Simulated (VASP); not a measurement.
BaAlGeH: single point with LDA

BaAlGeH:

```
Ba Al Ge H
1.0
     4.34484    0.00000    0.00000
    -2.17242    3.76274    0.00000
     0.00000    0.00000    5.21606
Ba Al Ge H
1 1 1 1
Direct
  0.00000 0.00000 0.00000
  0.66667 0.33333 0.53950
  0.33333 0.66667 0.45510
  0.66667 0.33333 0.87030
```

- Program: VASP 6.6.1
- Task: single point
- Functional: LDA
- Potentials or basis: VASP PAW LDA potentials, release 64 (Ba_sv, Al, Ge_d, H)
- Cutoff: 520 eV
- k mesh: 6 × 6 × 4
- Occupations: gaussian, width 0.1 eV
- Spin: no spin polarisation

```json
{
  "Pressure": "-2.3 GPa",
  "Largest force": "0.097 eV/Å",
  "Band gap on the k mesh": "0.77 eV, indirect (least direct gap 1.25 eV)"
}
```

Forces on the atoms (eV/Å):
```
Ba   0.000  0.000  0.016
Al   0.000  0.000 -0.094
Ge   0.000  0.000 -0.019
H    0.000  0.000  0.097
```

Levels at points of the mesh, in eV from the valence-band top:
| k point | band 12 | band 13 | band 14 | band 15 | band 16 | band 17 |
| --- | --- | --- | --- | --- | --- | --- |
| (0.00, 0.00, 0.00) | -0.80 | -0.46 | -0.46 | 1.07 | 3.28 | 3.28 |
| (0.50, 0.00, 0.00) | -3.06 | -1.11 | -0.54 | 0.77 | 2.29 | 3.00 |
| (0.00, 0.00, 0.50) | -0.07 | -0.07 | 0.00 | 1.25 | 1.89 | 1.89 |
| (0.50, 0.00, 0.50) | -3.26 | -1.62 | -0.81 | 1.67 | 3.44 | 4.07 |

Run time: 55 s on 1 thread of AMD EPYC 9R45 96-Core Processor (Zen 5), with other jobs on the host, peak memory 0.18 GiB.

Caveat: spin-orbit coupling is left out, which moves the levels of the heavy elements. LDA gaps usually lie below the measured ones, often by a third to a half.
